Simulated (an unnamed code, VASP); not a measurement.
## Cross-check of WO2 between VASP and the unnamed code

Wanted: the spread between two codes on one cell, functional and k mesh. Of the first pair: The structure shown is the start of the unnamed-code relaxation below; VASP solves that cell, so the two are compared at the walk's first step.

Program: the unnamed code. Level of theory: plane waves, with VASP 6.6.1 beside it; revPBE. Results are calculated unless marked as measured.

## 1. The starting structure

The cell holds 3 atoms: 1 W and 2 O. Its edges and angles: a = 2.580 Å, b = 2.580 Å, c = 28.871 Å, α = 90.0°, β = 90.0°, γ = 120.0°. Vacuum lies along c. The height across the vacuum is the one that the program set for its solve, not the one typed.

Structure file:

```cif
data_structure
_symmetry_space_group_name_H-M 'P 1'
_symmetry_Int_Tables_number 1
_cell_length_a 2.5799
_cell_length_b 2.5799
_cell_length_c 28.8706
_cell_angle_alpha 90.000
_cell_angle_beta 90.000
_cell_angle_gamma 120.000
_cell_volume 166.42
loop_
_atom_site_label
_atom_site_type_symbol
_atom_site_fract_x
_atom_site_fract_y
_atom_site_fract_z
_atom_site_occupancy
W1 W 0.00000 0.00000 0.33122 1
O2 O 0.33333 0.66667 0.28731 1
O3 O 0.33333 0.66667 0.37513 1
```

## 2. The unnamed code: relaxation, revPBE

The unnamed code runs on its default PAW (the set named soft_2) files.

The two programs are compared at the cell with which this relaxation starts, whose forces are those of its first step.

The input, input.yaml:

```yaml
crystal:
  lattice:
    - [2.57990323, 0.0, 0.0]
    - [-1.28995161, 2.23426173, 0.0]
    - [0.0, 0.0, 19.125]
  atoms:
    - { symbol: W, position: [0.0, 0.0, 0.5] }
    - { symbol: O, position: [0.33333333, 0.66666667, 0.43371811] }
    - { symbol: O, position: [0.33333333, 0.66666667, 0.56628189] }
  periodic: [true, true, false]
kpoints:
  mp_grid: { grid: [10, 10, 1] }
scf:
  occupations: { method: fermi_dirac, width: 0.05 }
hamiltonian:
  xc: revpbe
output:
  forces: true
  stress: true
relax:
  f_tol: 0.02
  max_steps: 50
  cell: {}
```

Run with:

```console
$ dft run input.yaml --threads 1 --pin off --max-ram 4096MiB --backend cpu --events-out ev --progress --plain --runs-dir out
```

Numbers of over 12 decimals in the logs are rounded to 6 here.

What it wrote:

```text
Warning: crystal.periodic: the lattice vector that does not repeat stood 0.000° off the slab's normal, 19.125 Å along it as the deck builds it. The run solves the slab on a vector along the normal, 28.871 Å long, with every atom where it was (on the deck's vector they left 16.59 Å outside them, and the widest stretch free of ions among them is 1.27 Å). A fractional position that the run reports is one of the run's ce [...]
crystal.periodic: the lattice vector that does not repeat stood 0.000° off the slab's normal, 19.125 Å along it as the deck builds it. The run solves the slab on a vector along the normal, 28.871 Å long, with every atom where it was (on the deck's vector they left 16.59 Å outside them, and the widest stretch free of ions among them is 1.27 Å). A fractional position that the run reports is one of the run's cell, which [...]
Engine: dft, aarch64-unknown-linux-gnu
Pseudopotentials: kind: paw
Pseudopotential: W, paw, valence charge 14, recommended cutoff 420 eV (normal), W.paw
Pseudopotential: O, paw, valence charge 6, recommended cutoff 420 eV (normal), O.paw
Functional definition: revPBE
  parameter kappa = 1.245
  parameter beta = 0.066725
  exchange = pbe_x(kappa = kappa, mu = beta*pi^2/3)
  correlation = pbe_c(beta = beta)
Crystal: 3 atoms, lattice volume = 166.415 Å³
Basis set: ecut = 420 eV, 3331 PW (Γ), exchange–correlation on 36×36×400 points (8 copies of the dense FFT grid, shifted against one another)
Bands: 17, of which v1, the nominal top of the filled ones, is band 13 counted from 1 (12 counted from 0)
Symmetry: 12 space group operations
Space group: P-6m2 (ITA 187), of the structure as read, at distance tolerance 5.5e-5 Å
k-points: 14 of 100 (time reversal used)
Non-local potential: W, projectors of the file, l = 0: 3, l = 1: 2, l = 2: 2, l = 3: 1
Non-local potential: O, projectors of the file, l = 0: 2, l = 1: 2, l = 2: 1
PAW form: soft (Blöchl's): semilocal exchange-correlation on the pseudo side does not see the compensation charge
PAW frozen core: W, regenerated for the run's functional, and the local potential with it (the file was generated under x = pbe(κ = 0.804, μ = 0.219515), c = pbe(β = 0.066725))
PAW frozen core: O, regenerated for the run's functional, and the local potential with it (the file was generated under x = pbe(κ = 0.804, μ = 0.219515), c = pbe(β = 0.066725))
PAW one-centre angular grid: W, 590 points (default); XC on 64 Gauss nodes
PAW one-centre angular grid: O, 110 points (default); XC on 64 Gauss nodes
Initial density: superposition of atomic densities (neutral atoms: chi_scale 0, normalization atom), corrected by the library's trained network
Initial wavefunctions: pseudopotential atomic-orbital guess
Functional: x = revpbe(κ = 1.245, μ = 0.219515), c = pbe(β = 0.066725)
[...]
SCF iter   6: F=—  HF=-11532.140463 eV  |F-HF|=—  |Δ(HF+E_count)|=   2.11e-5  Δρ=9.16e-6  dr2=4.62e-8  ethr=8.01e-9  ⟨swp⟩=3.6  Hψ=545  notcnv=0
SCF iter   7: F=—  HF=-11532.140464 eV  |F-HF|=—  |Δ(HF+E_count)|=   7.96e-7  Δρ=3.43e-6  dr2=2.42e-8  ethr=1.78e-10  ⟨swp⟩=4.5  Hψ=671  notcnv=0
SCF iter   8: F=—  HF=-11532.140464 eV  |F-HF|=—  |Δ(HF+E_count)|=   4.07e-8  Δρ=8.59e-7  dr2=1.20e-9  ethr=9.32e-11  ⟨swp⟩=3.1  Hψ=515  notcnv=0
SCF iter   9: F=-11532.140464 eV  HF=-11532.140464 eV  |F-HF|=1.64e-11  |Δ(HF+E_count)|=  5.68e-10  Δρ=6.78e-8  dr2=1.38e-11  ethr=1.00e-12  ⟨swp⟩=11.7  Hψ=2299  notcnv=0
SCF 6 converged in 9 iterations: F = -11532.140464 eV  dr2 = 1.38e-11
relax step   6: F+E_penalty+E_count = -11532.14046378 eV  Δ(F+E_penalty+E_count) = -8.824e-2 eV  max|allowed force component| = 1.119e-2 eV/Å  Δτ_max = 0.0000 Å  P = +2.110 N/m  Ω = 199.812 Å³  fix = [c, alpha, beta]  reactions: c +0.000 N/m  stress off target by 2.11e0 N/m on what of the cell is left free  SCF on the basis re-selected at this cell (its energy is not comparable with the rows above)  (9 SCF iters)
[...]
relax step   7: F+E_penalty+E_count = -11532.14418547 eV  Δ(F+E_penalty+E_count) = -3.722e-3 eV  max|allowed force component| = 1.120e-3 eV/Å  Δτ_max = 0.0035 Å  P = +0.259 N/m  Ω = 201.897 Å³  energy of the carried Pulay correction = -1.547e-3 eV  fix = [c, alpha, beta]  reactions: c +0.000 N/m  (5 SCF iters, dr2 threshold 3.00e-7 eV, accepted)
[...]
relax step   8: F+E_penalty+E_count = -11532.14404008 eV  Δ(F+E_penalty+E_count) = +1.454e-4 eV  max|allowed force component| = 8.285e-4 eV/Å  Δτ_max = 0.0006 Å  P = +0.009 N/m  Ω = 202.194 Å³  energy of the carried Pulay correction = -1.779e-3 eV  fix = [c, alpha, beta]  reactions: c +0.000 N/m  (4 SCF iters, dr2 threshold 1.07e-7 eV, accepted)
[...]
relax step   9: F+E_penalty+E_count = -11532.14595290 eV  Δ(F+E_penalty+E_count) = -1.913e-3 eV  max|allowed force component| = 1.274e-3 eV/Å  Δτ_max = 0.0000 Å  P = +0.026 N/m  Ω = 202.194 Å³  fix = [c, alpha, beta]  reactions: c +0.000 N/m  stress off target by 2.64e-2 N/m on what of the cell is left free  SCF on the basis re-selected at this cell (its energy is not comparable with the rows above)  (7 SCF iters)
basis re-selected at this cell: Δ(F+E_penalty+E_count) = -1.913e-3 eV, ΔP = +0.017 N/m vs the last step (what re-selecting the basis moved, of the pressure what is left beyond the Pulay correction that the steps carried, after the strain that the cell walked since its last selection, with what the two solves' SCF thresholds leave and, on support functions, any second-order correction that the steps lacked; it is no m [...]
SCF converged after 7 iterations
Free energy (F): -11532.145953 eV
Harris-Foulkes:  -11532.145953 eV  (|F-HF|=1.38e-10)
Internal energy: -11532.145953 eV  (E = F + TS)
E sigma→0 (E₀):  -11532.145953 eV
Entropy (-TS):   -0.000000 eV (-0.000 meV/atom)
Fermi energy:    -5.478728 eV
--- Per-component energies (eV) ---
  E_band       = -700.028367
  E_kinetic    = 799.845685
  E_local      = -54697.328365  (includes V_loc(G=0)·N_el)
  E_nonlocal   = 92.512639
  E_hartree    = 26862.576903
  E_xc         = -414.938497
  E_vxc        = -426.702296  (∫ρ·V_xc dr)
  E_paw        = -8888.148523  (= ΣΔE_a)
  E_vpaw       = -193.514636  (= ΣTr[D̂ρ^β])
  E_aug_tail   = 0.004717  (compensation charges beyond the density's cutoff)
  E_ewald      = 24713.372939
  E_core_change = -0.043450  (= ΣΔE_core)
  E_smearing   = -0.000000  (= −TS)
  E_closure    = -0.000000  (closes the sum)
  Σ components = -11532.145953   (vs F -11532.145953, Δ=0.00e0)
--- Forces (eV/Å), atoms counted from 1 ---
  atom   1  W      0.00000000    -0.00000000     0.00000000
  atom   2  O      0.00000000    -0.00000000    -0.00127431
  atom   3  O      0.00000000    -0.00000000     0.00127431
  max |Σ_I F_I| component: 2.96e-16 eV/Å
--- 2D stress c σ (N/m, compression-positive) ---
        0.026358      -0.000000       0.000000
       -0.000000       0.026358      -0.000000
        0.000000      -0.000000       0.000000
  P = ½ c Tr σ = 0.0264 N/m
--- Relaxed structure (7 steps of the walk, 7 accepted, 2 SCFs on fresh bases) ---
  F+E_penalty+E_count = -11532.14595290 eV   max|allowed force component| = 1.274e-3 eV/Å   (the final SCF, on the basis selected at the relaxed cell)
  cell:  # Å, volume = 202.1944 Å³
    - [2.843751, -3.1819808137924878e-9, 0]
    - [-1.421876, 2.462761, 0]
    - [0, 0, 28.870564585]
  atoms:
    - { symbol: W, position: [-4.11193674528733e-18, 0, 0.331220] }
    - { symbol: O, position: [0.333333, 0.666667, 0.288235] }
    - { symbol: O, position: [0.333333, 0.666667, 0.374204] }
```

The job ended after 37 s (1 thread of Arm Neoverse V2, shared host; peak memory 0.37 GiB).

## 3. VASP: single point, revPBE, start cell, pair 1

The same cell, functional, mesh and smearing now go to VASP, with its own data sets.

Lines of VASP's logs that name or quote its potential files are left out.

The input, INCAR:

```
SYSTEM = WO2
PREC = Accurate
ENCUT = 520
EDIFF = 1E-06
NELM = 120
ISMEAR = -1
SIGMA = 0.05
LREAL = .FALSE.
ALGO = Normal
GGA = RE
NBANDS = 15
LASPH = .TRUE.
LORBIT = 11
LWAVE = .FALSE.
LCHARG = .FALSE.
ISIF = 2
LDIPOL = .TRUE.
IDIPOL = 3
DIPOL = 0.5 0.5 0.331
LVHAR = .TRUE.
GGA_COMPAT = .FALSE.
EFERMI = MIDGAP
NELMDL = -8
```

The input, POSCAR:

```
WO2
1.0
    2.5799030000      0.0000000000      0.0000000000
   -1.2899520000      2.2342620000      0.0000000000
    0.0000000000      0.0000000000     28.8705650000
W O
1 2
Direct
    0.0000000000      0.0000000000      0.3312197042
    0.3333333333      0.6666666667      0.2873119733
    0.3333333333      0.6666666667      0.3751274352
```

The input, KPOINTS:

```
Automatic mesh
0
Gamma
10 10 1
0 0 0
```

PAW data sets: W and O (PBE family, release 64).

Run with:

```console
$ mpirun -np 1 vasp_std
```

What it wrote:

```text
[banner, memory and clock lines left out]
running    1 mpi-ranks, on    1 nodes
 distrk:  each k-point on    1 cores,    1 groups
 distr:  one band on    1 cores,    1 groups

 POSCAR found type information on POSCAR W O
 POSCAR found :  2 types and       3 ions
|                                                                             |
|               ----> ADVICE to this user running VASP <----                  |
|                                                                             |
|     You enforced a specific xc type in the INCAR file but a different       |
|     [... a line on the potential file left out ...]
|     I HOPE YOU KNOW WHAT YOU ARE DOING!                                     |
|                                                                             |

 LDA part: xc-table for (Slater+PW92), standard interpolation
 POSCAR, INCAR and KPOINTS ok, starting setup
 FFT: planning ... GRIDC
 FFT: planning ... GRID_SOFT
 FFT: planning ... GRID
 WAVECAR not read
 entering main loop
       N       E                     dE             d eps       ncg     rms          rms(c)
DAV:   1     0.184417335206E+03    0.18442E+03   -0.71024E+03   428   0.908E+02
DAV:   2    -0.956627259169E+01   -0.19398E+03   -0.17837E+03   718   0.230E+02
DAV:   3    -0.293202057784E+02   -0.19754E+02   -0.19594E+02   602   0.953E+01
DAV:   4    -0.295584237612E+02   -0.23822E+00   -0.23761E+00   497   0.125E+01
DAV:   5    -0.295613169394E+02   -0.28932E-02   -0.28911E-02   574   0.119E+00
DAV:   6    -0.295613835815E+02   -0.66642E-04   -0.66642E-04   532   0.170E-01
DAV:   7    -0.295613859270E+02   -0.23455E-05   -0.23454E-05   581   0.247E-02
DAV:   8    -0.295613860282E+02   -0.10123E-06   -0.10122E-06   453   0.463E-03    0.527E+01
DAV:   9    -0.262076093164E+02    0.33538E+01   -0.12707E+01   588   0.351E+01    0.203E+01
DAV:  10    -0.260809176321E+02    0.12669E+00   -0.26620E+00   539   0.185E+01    0.161E+01
DAV:  11    -0.258424209139E+02    0.23850E+00   -0.40948E-01   581   0.739E+00    0.328E+00
DAV:  12    -0.258431517749E+02   -0.73086E-03   -0.50160E-02   448   0.183E+00    0.115E+00
DAV:  13    -0.258429883919E+02    0.16338E-03   -0.65807E-04   532   0.217E-01    0.844E-01
DAV:  14    -0.258425055519E+02    0.48284E-03   -0.72885E-04   574   0.206E-01    0.264E-01
[...]
DAV:  18    -0.258423189035E+02   -0.34463E-05   -0.25550E-05   469   0.207E-02    0.185E-02
DAV:  19    -0.258423460839E+02   -0.27180E-04   -0.25708E-06   490   0.907E-03    0.908E-03
DAV:  20    -0.258423951145E+02   -0.49031E-04   -0.20329E-06   412   0.688E-03    0.682E-03
DAV:  21    -0.258424113079E+02   -0.16193E-04   -0.56379E-07   492   0.319E-03    0.155E-03
DAV:  22    -0.258424276024E+02   -0.16295E-04   -0.93548E-07   411   0.338E-03    0.251E-03
DAV:  23    -0.258424323600E+02   -0.47576E-05   -0.19555E-07   469   0.149E-03    0.768E-04
DAV:  24    -0.258424346484E+02   -0.22883E-05   -0.63408E-08   427   0.982E-04    0.153E-04
DAV:  25    -0.258424354491E+02   -0.80072E-06   -0.88931E-09   420   0.499E-04
   1 F= -.25842435E+02 E0= -.25842435E+02  d E =-.183320E-12
```

OUTCAR, selected parts (step 3):

```text
ion  position               nearest neighbor table
   1  0.000  0.000  0.331-   2 1.96   3 1.96   2 1.96   3 1.96   2 1.96   3 1.96
   2  0.333  0.667  0.287-   1 1.96   1 1.96   1 1.96
   3  0.333  0.667  0.375-   1 1.96   1 1.96   1 1.96

  LATTYP: Found a hexagonal cell.
 ALAT       =     2.5799030000
 C/A-ratio  =    11.1905622033

 Subroutine GETGRP returns: Found 12 space group operations
 (whereof  6 operations were pure point group operations)

The static configuration has the point symmetry C_3v.
 The point group associated with its full space group is D_3h.

 Found     14 irreducible k-points:

   k-points           NKPTS =     14   k-points in BZ     NKDIM =     14   number of bands    NBANDS=     15

   dimension x,y,z NGX =    20 NGY =   20 NGZ =  216
   dimension x,y,z NGXF=    40 NGYF=   40 NGZF=  432

   ENCUT  =  520.0 eV  38.22 Ry    6.18 a.u.   4.80  4.80 53.68*2*pi/ulx,y,z

   NELECT =      18.0000    total number of electrons

 k-points in reciprocal lattice and weights: Automatic mesh
   0.00000000  0.00000000  0.00000000       0.010
   0.10000000  0.00000000  0.00000000       0.060
   0.20000000  0.00000000  0.00000000       0.060
   0.30000000  0.00000000  0.00000000       0.060
   0.40000000  0.00000000  0.00000000       0.060
   0.50000000  0.00000000  0.00000000       0.030
   0.10000000  0.10000000  0.00000000       0.060
   0.20000000  0.10000000  0.00000000       0.120
   0.30000000  0.10000000  0.00000000       0.120
[...]
0.40000000  0.20000000  0.00000000       0.060
   0.30000000  0.30000000  0.00000000       0.060

 dipolmoment           0.000000      0.000000      0.000006 electrons x Angstroem

 average (electrostatic) potential at core
       1 -50.6188       2 -80.9628       3 -80.9628

 E-fermi :  -3.5424

 k-point     1 :       0.0000    0.0000    0.0000
  band No.  band energies     occupation
    ...
      5     -10.0123      2.00000
      6      -8.3147      2.00000
      7      -8.2406      2.00000
      8      -8.2406      2.00000
      9      -4.9622      2.00000
     10      -2.0831      0.00000
     11      -2.0830      0.00000
     12       0.1495      0.00000
     13       0.1495      0.00000
     14       0.9270      0.00000
    ...

 k-point     2 :       0.1000    0.0000    0.0000
  band No.  band energies     occupation
    ...
      5      -9.7193      2.00000
      6      -9.2135      2.00000
      7      -8.5069      2.00000
      8      -7.6429      2.00000
      9      -5.1278      2.00000
     10      -2.1227      0.00000
     11      -1.9802      0.00000
     12      -0.0430      0.00000
     13       0.4596      0.00000
     14       1.6655      0.00000
    ...

 k-point     3 :       0.2000    0.0000    0.0000
  band No.  band energies     occupation
    ...
      5     -10.1391      2.00000
      6      -9.1211      2.00000
      7      -8.9989      2.00000
      8      -7.5845      2.00000
      9      -5.8656      2.00000
     10      -1.7809      0.00000
     11      -1.5366      0.00000
     12      -0.0633      0.00000
     13       1.1660      0.00000
     14       2.9383      0.00000
    ...

  Total       19.8790835     19.8790917      6.3077652     -0.0000044      0.0000000      0.0000000
  in kB      191.3877693    191.3878486     60.7286100     -0.0000428      0.0000000      0.0000000
  external PRESSURE =     147.8347426 kB  Pullay stress =       0.0000000 kB

  energy-cutoff  :      520.00
  volume of cell :      166.42
      direct lattice vectors                 reciprocal lattice vectors
     2.579903000  0.000000000  0.000000000     0.387611472  0.223787628  0.000000000
    -1.289952000  2.234262000  0.000000000     0.000000000  0.447575083  0.000000000
     0.000000000  0.000000000 28.870565000     0.000000000  0.000000000  0.034637355

 POSITION                                       TOTAL-FORCE (eV/Angst)
 -----------------------------------------------------------------------------------
      0.00000      0.00000      9.56250         0.000000     -0.000000     -0.000000
     -0.00000      1.48951      8.29486        -0.000000      0.000000     -2.513725
     -0.00000      1.48951     10.83014         0.000000      0.000000      2.513725
 -----------------------------------------------------------------------------------
    total drift:                               -0.000019     -0.000020      0.000077

  FREE ENERGIE OF THE ION-ELECTRON SYSTEM (eV)
  ---------------------------------------------------
  free  energy   TOTEN  =       -25.8424354491 eV

  energy  without entropy=      -25.8424354491  energy(sigma->0) =      -25.84243545

 vacuum level on the upper side and lower side of the slab         2.224         2.224

 total charge
# of ion       s       p       d       tot
------------------------------------------
    1        0.753   1.241   4.938   6.932
    2        1.598   3.505   0.000   5.103
    3        1.598   3.505   0.000   5.103
--------------------------------------------------
tot          3.950   8.251   4.938  17.139

[... 3 further parts left out ...]
```

This run has no spin polarisation, so a moment on W, if there is one, isn't seen.

[end of part 1 of 2]

[Lines on the potential files, build, host, timing and source positions are cut from VASP's logs without a mark.]

[Logs are printed without paths, hosts, clocks, repeated set-up lines and the standing remarks that a program may print on its own settings, such as how far it seeks lower states.]

[Hosts, paths, dates, database ids (printed as entryN), source tags and the programs' standing remarks are cut or masked in the printed files.]

[VASP runs that did not converge can be left out without a line of their own.]
